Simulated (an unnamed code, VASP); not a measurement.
# ZnGeAs2 in two plane-wave programs

Aim: how closely do two programs agree when they are given the same cell, functional and k mesh? The structure shown comes from an earlier run, which isn't shown and may have moved the atoms alone.

Method: plane waves, with VASP 6.6.1 beside it; PBEsol, in the unnamed code.

## Step 1: The structure

It takes space group I-42d (No. 122, tetragonal). Conventional cell: a = 5.653 Å, b = 5.653 Å, c = 11.182 Å, α = 90.00°, β = 90.00°, γ = 90.00°. Nearest to Zn lie 4 As at 2.44 Å. Nearest to Ge lie 4 As at 2.44 Å. As has 2 Zn at 2.44 Å and 2 Ge at 2.44 Å nearest. Farther neighbours are not listed.

## Step 2: unnamed code: elastic constants, PBEsol

The unnamed code runs on its default PAW (the set named soft_2) files.

Elastic constants are differences of stresses under small strains, so they test the stress and the mesh.

Contents of input.yaml:

```yaml
crystal:
  lattice:
    - [-2.8266985466, 2.8266985466, 5.5911666164]
    - [2.8266985466, -2.8266985466, 5.5911666164]
    - [2.8266985466, 2.8266985466, -5.5911666164]
  atoms:
    - { symbol: Zn, position: [0.0, 0.0, 0.0] }
    - { symbol: Zn, position: [0.75, 0.25, 0.5] }
    - { symbol: Ge, position: [0.5, 0.5, 0.0] }
    - { symbol: Ge, position: [0.25, 0.75, 0.5] }
    - { symbol: As, position: [0.375, 0.3739347603, 0.4989347603] }
    - { symbol: As, position: [0.6260652397, 0.125, 1.0010652397] }
    - { symbol: As, position: [0.875, 0.8760652397, 0.5010652397] }
    - { symbol: As, position: [0.1239347603, 0.625, -0.0010652397] }
kpoints:
  mp_grid: { grid: [4, 4, 4] }
hamiltonian:
  xc: pbesol
scf:
  occupations: { method: gaussian, width: 0.01 }
output:
  forces: true
  stress: true
  eigenvalues: true
elastic:
  mode: relaxed_ion
  stencil: two_point
```

On the command line:

```bash
dft run input.yaml --threads 4 --pin off --max-ram 16384MiB --backend cpu --events-out ev --progress --plain --runs-dir out
```

Numbers of over 12 decimals in the logs are rounded to 6 here.

What it wrote:

```text
Engine: dft, aarch64-unknown-linux-gnu
Pseudopotentials: kind: paw
Pseudopotential: Zn, paw, valence charge 12, recommended cutoff 420 eV (normal), Zn.paw
Pseudopotential: Ge, paw, valence charge 14, recommended cutoff 420 eV (normal), Ge.paw
Pseudopotential: As, paw, valence charge 15, recommended cutoff 420 eV (normal), As.paw
Functional definition: PBEsol
  exchange = pbesol_x
  correlation = pbesol_c
Crystal: 8 atoms, lattice volume = 178.699 Å³
Basis set: ecut = 420 eV, 3507 PW (Γ), exchange–correlation on 96×96×96 points (8 copies of the dense FFT grid, shifted against one another)
Bands: 68, of which v1, the nominal top of the filled ones, is band 56 counted from 1 (55 counted from 0)
Symmetry: 8 space group operations
Space group: I-42d (ITA 122), of the structure as read, at distance tolerance 5.6e-5 Å
k-points: 13 of 64 (time reversal used)
Non-local potential: Zn, projectors of the file, l = 0: 2, l = 1: 2, l = 2: 3, l = 3: 1
Non-local potential: Ge, projectors of the file, l = 0: 2, l = 1: 2, l = 2: 3, l = 3: 1
Non-local potential: As, projectors of the file, l = 0: 2, l = 1: 2, l = 2: 3, l = 3: 1
PAW form: soft (Blöchl's): semilocal exchange-correlation on the pseudo side does not see the compensation charge
PAW frozen core: Zn, regenerated for the run's functional, and the local potential with it (the file was generated under x = pbe(κ = 0.804, μ = 0.219515), c = pbe(β = 0.066725))
PAW frozen core: Ge, regenerated for the run's functional, and the local potential with it (the file was generated under x = pbe(κ = 0.804, μ = 0.219515), c = pbe(β = 0.066725))
PAW frozen core: As, regenerated for the run's functional, and the local potential with it (the file was generated under x = pbe(κ = 0.804, μ = 0.219515), c = pbe(β = 0.066725))
PAW one-centre angular grid: Zn, 590 points (default); XC on 64 Gauss nodes
PAW one-centre angular grid: Ge, 590 points (default); XC on 64 Gauss nodes
PAW one-centre angular grid: As, 590 points (default); XC on 64 Gauss nodes
Initial density: superposition of atomic densities (neutral atoms: chi_scale 0, normalization atom), corrected by the library's trained network
Initial wavefunctions: pseudopotential atomic-orbital guess
Functional: x = pbesol(κ = 0.804, μ = 0.123457), c = pbesol(β = 0.046)
SCF iter   1: F=—  HF=-34321.922714 eV  |F-HF|=—  |Δ(HF+E_count)|=         —  Δρ=2.93e-3  dr2=1.44e-2  ethr=1.77e-3  ⟨swp⟩=6.0  Hψ=3310  notcnv=0  defer=2
preconditioner: auto → Resta (q_TF=auto, 2.524 Å⁻¹)  ε∞=5.1  [insulator: Δε(μ)=0.155 eV  Ē_g=9.943 eV  σ=0.010 eV  W_gap=1.00  n_scr=44 (ndim 8)  ℏωp=20.0 eV  f_vac=0.079  D(μ)=0.00/eV (n_scr^D=0)  ε∞_Penn≈5.1]
SCF iter   2: F=—  HF=-34321.916165 eV  |F-HF|=—  |Δ(HF+E_count)|=   6.55e-3  Δρ=1.15e-3  dr2=3.70e-3  ethr=1.29e-5  ⟨swp⟩=3.0  Hψ=1841  notcnv=0  defer=71
SCF iter   3: F=—  HF=-34321.915614 eV  |F-HF|=—  |Δ(HF+E_count)|=   5.52e-4  Δρ=8.86e-4  dr2=1.61e-3  ethr=3.30e-6  ⟨swp⟩=2.0  Hψ=1180  notcnv=0  defer=71
SCF iter   4: F=—  HF=-34321.915437 eV  |F-HF|=—  |Δ(HF+E_count)|=   1.77e-4  Δρ=2.81e-4  dr2=2.12e-4  ethr=1.43e-6  ⟨swp⟩=2.0  Hψ=1155  notcnv=0  defer=71
SCF iter   5: F=—  HF=-34321.915476 eV  |F-HF|=—  |Δ(HF+E_count)|=   3.96e-5  Δρ=1.13e-4  dr2=2.22e-5  ethr=1.89e-7  ⟨swp⟩=2.0  Hψ=1151  notcnv=0  defer=71
SCF iter   6: F=—  HF=-34321.915498 eV  |F-HF|=—  |Δ(HF+E_count)|=   2.16e-5  Δρ=1.69e-5  dr2=4.56e-7  ethr=1.98e-8  ⟨swp⟩=2.0  Hψ=1151  notcnv=0  defer=71
SCF iter   7: F=—  HF=-34321.915499 eV  |F-HF|=—  |Δ(HF+E_count)|=   8.00e-7  Δρ=8.62e-6  dr2=1.01e-7  ethr=4.07e-10  ⟨swp⟩=2.0  Hψ=1281  notcnv=0  defer=71
SCF iter   8: F=—  HF=-34321.915499 eV  |F-HF|=—  |Δ(HF+E_count)|=   3.42e-8  Δρ=3.66e-6  dr2=1.71e-8  ethr=9.03e-11  ⟨swp⟩=2.1  Hψ=1301  notcnv=0  defer=71
SCF iter   9: F=—  HF=-34321.915499 eV  |F-HF|=—  |Δ(HF+E_count)|=   2.45e-8  Δρ=6.43e-7  dr2=6.77e-10  ethr=1.53e-11  ⟨swp⟩=2.0  Hψ=1541  notcnv=0  defer=71
SCF iter  10: F=—  HF=-34321.915499 eV  |F-HF|=—  |Δ(HF+E_count)|=  7.28e-11  Δρ=2.64e-7  dr2=1.15e-10  ethr=6.05e-13 (applied; sched 1.00e-12)  ⟨swp⟩=2.0  Hψ=1541  notcnv=0  defer=71
SCF iter  11: F=—  HF=-34321.915499 eV  |F-HF|=—  |Δ(HF+E_count)|=  1.31e-10  Δρ=8.71e-8  dr2=2.00e-11  ethr=1.03e-13 (applied; sched 1.00e-12)  ⟨swp⟩=2.0  Hψ=1114  notcnv=0  defer=71
SCF iter  12: F=—  HF=-34321.915499 eV  |F-HF|=—  |Δ(HF+E_count)|=  1.46e-11  Δρ=3.06e-8  dr2=1.75e-12  ethr=1.79e-14 (applied; sched 1.00e-12)  ⟨swp⟩=2.0  Hψ=1151  notcnv=0  defer=71
SCF iter  13: F=-34321.915499 eV  HF=-34321.915499 eV  |F-HF|=1.46e-11  |Δ(HF+E_count)|=    0.00e0  Δρ=5.59e-9  dr2=7.22e-14  ethr=1.00e-12  ⟨swp⟩=7.3  Hψ=3849  notcnv=0
SCF 1 converged in 13 iterations: F = -34321.915499 eV  dr2 = 7.22e-14
[...]
iter 1 solved again at ethr=1.00e-12 eV; its pass at ethr=3.10e-3 eV (dr2=1.09e-12 eV) is discarded
SCF iter   1: F=—  HF=-34321.915389 eV  |F-HF|=—  |Δ(HF+E_count)|=         —  Δρ=3.51e-8  dr2=1.01e-12  ethr=1.00e-12  ⟨swp⟩=3.1  Hψ=4418  notcnv=0
SCF iter   2: F=—  HF=-34321.915390 eV  |F-HF|=—  |Δ(HF+E_count)|=   1.27e-6  Δρ=2.40e-8  dr2=5.00e-13  ethr=9.02e-16 (applied; sched 1.00e-12)  ⟨swp⟩=3.0  Hψ=3144  notcnv=0
SCF iter   3: F=—  HF=-34321.915390 eV  |F-HF|=—  |Δ(HF+E_count)|=    0.00e0  Δρ=1.13e-8  dr2=1.12e-13  ethr=4.47e-16 (applied; sched 1.00e-12)  ⟨swp⟩=2.0  Hψ=1428  notcnv=0
SCF iter   4: F=-34321.915390 eV  HF=-34321.915390 eV  |F-HF|=0.00e0  |Δ(HF+E_count)|=    0.00e0  Δρ=7.24e-9  dr2=4.69e-14  ethr=1.00e-12  ⟨swp⟩=3.1  Hψ=3344  notcnv=0
SCF 47 converged in 4 iterations: F = -34321.915390 eV  dr2 = 4.69e-14
SCF converged after 10 iterations
Free energy (F): -34321.915502 eV
Harris-Foulkes:  -34321.915502 eV  (|F-HF|=7.28e-12)
Internal energy: -34321.915502 eV  (E = F + TS)
E sigma→0 (E₀):  -34321.915502 eV
Fermi energy:    8.410977 eV
--- Per-component energies (eV) ---
  E_band       = -1307.067064
  E_kinetic    = 898.811412
  E_local      = -16096.570438  (includes V_loc(G=0)·N_el)
  E_nonlocal   = -606.198926
  E_hartree    = 7768.740127
  E_xc         = -736.648401
  E_vxc        = -552.270380  (∫ρ·V_xc dr)
  E_paw        = -14708.514514  (= ΣΔE_a)
  E_vpaw       = -488.318936  (= ΣTr[D̂ρ^β])
  E_aug_tail   = -0.000049  (compensation charges beyond the density's cutoff)
  E_ewald      = -10848.831009
  E_core_change = 7.296297  (= ΣΔE_core)
  E_smearing   = -0.000000  (= −TS)
  E_closure    = -0.000000  (closes the sum)
  Σ components = -34321.915502   (vs F -34321.915502, Δ=0.00e0)
--- Forces (eV/Å), atoms counted from 1 ---
  atom   1  Zn     0.00000000     0.00000000     0.00000000
  atom   2  Zn     0.00000000    -0.00000000     0.00000000
  atom   3  Ge     0.00000000     0.00000000    -0.00000000
  atom   4  Ge     0.00000000    -0.00000000    -0.00000000
  atom   5  As    -0.00000008    -0.00000000    -0.00000000
  atom   6  As    -0.00000000     0.00000008     0.00000000
  atom   7  As     0.00000008     0.00000000     0.00000000
  atom   8  As    -0.00000000    -0.00000008    -0.00000000
  max |Σ_I F_I| component: 3.76e-17 eV/Å
--- Stress (GPa, compression-positive) ---
        0.025390       0.000000       0.000000
       -0.000000       0.025390      -0.000000
        0.000000       0.000000       0.009823
  P = ⅓ Tr σ = 0.0202 GPa (0.202 kbar)
--- Band table (eV; the first three rows and the last of 13) ---
  k-point 0: bands = [... 52 lower, 5.6852, 8.2502, 8.2502, 8.3304, 8.4915, 9.4324, 9.6496, 11.2033, ... 8 higher]
  k-point 1: bands = [... 52 lower, 6.1592, 6.4814, 6.9726, 7.9945, 9.7902, 9.8790, 10.9243, 11.4501, ... 8 higher]
  k-point 2: bands = [... 52 lower, 7.0672, 7.0672, 7.5099, 7.5099, 8.8593, 8.8593, 10.8735, 10.8735, ... 8 higher]
  k-point 12: bands = [... 52 lower, 6.3517, 6.3517, 6.9076, 6.9076, 9.2548, 9.2548, 9.5053, 9.5053, ... 8 higher]
--- Elastic constants: 4 strain directions × 2 members + reference (group order 8) ---
  dense FFT box of the reference and of every strained cell: 48×48×48
  strains applied: 11, 33, 23, 12; error gains: componentwise 1.00 (the most a stress slope's error grows in a printed constant), spectral 1.41 (1 for all six strains in a standard setting)
  reference relaxed by the batch: 3 steps; max|allowed force component| 3.79e-3 eV/Å at the deck's positions, 8.39e-8 at the last accepted step, 7.72e-8 by the solve of record
  largest displacement 3.7e-4 Å; the constants are those of the deck's cell at these positions:
  atoms:
    - { symbol: Zn, position: [0, 0, 0] }
    - { symbol: Zn, position: [0.750000, 0.250000, 0.500000] }
    - { symbol: Ge, position: [0.5, 0.5, 0] }
    - { symbol: Ge, position: [0.250000, 0.750000, 0.500000] }
    - { symbol: As, position: [0.375, 0.373869, 0.498869] }
    - { symbol: As, position: [0.626131, 0.125000, 1.001131] }
    - { symbol: As, position: [0.875, 0.876131, 0.501131] }
    - { symbol: As, position: [0.123869, 0.625, -0.00113147] }
  C = ∂σ_k/∂η_j (tension-positive GPa; Voigt order 11 22 33 23 13 12):
       105.705     50.621     50.392      0.000      0.000     -0.000
        50.621    105.705     50.392      0.000      0.000     -0.000
        50.361     50.361    105.055     -0.000      0.000      0.000
         0.000      0.000     -0.000     51.931      0.000      0.000
         0.000      0.000      0.000      0.000     51.931      0.000
        -0.000      0.000      0.000      0.000      0.000     50.580
  reference stress σ⁰ (GPa):     -0.025     -0.025     -0.010      0.000     -0.000      0.000
  C* (energy form; C + prestress term) asymmetry max|C*_kj − C*_jk| = 1.574e-2 GPa — a small one proves nothing (zero by symmetry where the batch's group is 432, −43m or m−3m); a large one is finite-difference/SCF noise where every solve meets its electron count
  moduli (Voigt/Reuss/Hill, GPa): K = 68.80/68.80/68.80   G = 41.89/38.18/40.04   E = 100.59   ν = 0.256
  mechanically stable: yes (min eigenvalue of sym C = 50.58 GPa)
  the stresses are not corrected for the forces that the relaxations left standing (`elastic.f_tol`)
  strain η (Voigt 11):  stress-route row diagonal C_11 = 105.71 GPa, energy-path curvature d²(F+E_count+ΔE)/dδ²/Ω₀ = 105.22 GPa
         δ    σ_11 (GPa)             F (eV)   n_scf  n_hpsi   n_pw
    -2.000e-3      -0.2374      -34321.9152142       4   12594   3513   relax 5 steps, max|allowed force component| 4.95e-6 eV/Å
     2.000e-3       0.1854      -34321.9153173       4   12594   3525   relax 3 steps, max|allowed force component| 6.47e-6 eV/Å
  strain η (Voigt 33):  stress-route row diagonal C_33 = 105.05 GPa, energy-path curvature d²(F+E_count+ΔE)/dδ²/Ω₀ = 104.93 GPa
         δ    σ_33 (GPa)             F (eV)   n_scf  n_hpsi   n_pw
    -2.000e-3      -0.2207      -34321.9152490       3    8767   3511   relax 2 steps, max|allowed force component| 5.31e-6 eV/Å
     2.000e-3       0.1995      -34321.9152717       4    8909   3521   relax 3 steps, max|allowed force component| 4.40e-8 eV/Å
  strain η (Voigt 23):  stress-route row diagonal C_44 = 51.93 GPa, energy-path curvature d²(F+E_count+ΔE)/dδ²/Ω₀ = 51.72 GPa
         δ    σ_23 (GPa)             F (eV)   n_scf  n_hpsi   n_pw
    -2.000e-3      -0.1039      -34321.9153850       4   16819   3519   relax 5 steps, max|allowed force component| 4.68e-5 eV/Å
     2.000e-3       0.1039      -34321.9153850       4   16939   3519   relax 5 steps, max|allowed force component| 4.68e-5 eV/Å
  strain η (Voigt 12):  stress-route row diagonal C_66 = 50.58 GPa, energy-path curvature d²(F+E_count+ΔE)/dδ²/Ω₀ = 50.17 GPa
         δ    σ_12 (GPa)             F (eV)   n_scf  n_hpsi   n_pw
    -2.000e-3      -0.1012      -34321.9153902       4   12619   3514   relax 6 steps, max|allowed force component| 2.46e-7 eV/Å
     2.000e-3       0.1012      -34321.9153902       4   12636   3514   relax 6 steps, max|allowed force component| 2.46e-7 eV/Å
```

Wall time 4.1 min (4 threads of Arm Neoverse V2, shared host); peak memory 0.77 GiB.

The column dr2 measures how far the density is from self-consistency, as an energy; F and HF (Harris–Foulkes) agree once it is small.

(Part 1 of 2 ends here.)

[Lines on the potential files, build, host, timing and source positions are cut from VASP's logs without a mark.]

[Logs are printed without paths, hosts, clocks, repeated set-up lines and the standing remarks that a program may print on its own settings, such as how far it seeks lower states.]

[Hosts, paths, dates, database ids (printed as entryN), source tags and the programs' standing remarks are cut or masked in the printed files.]

[VASP runs that did not converge can be left out without a line of their own.]
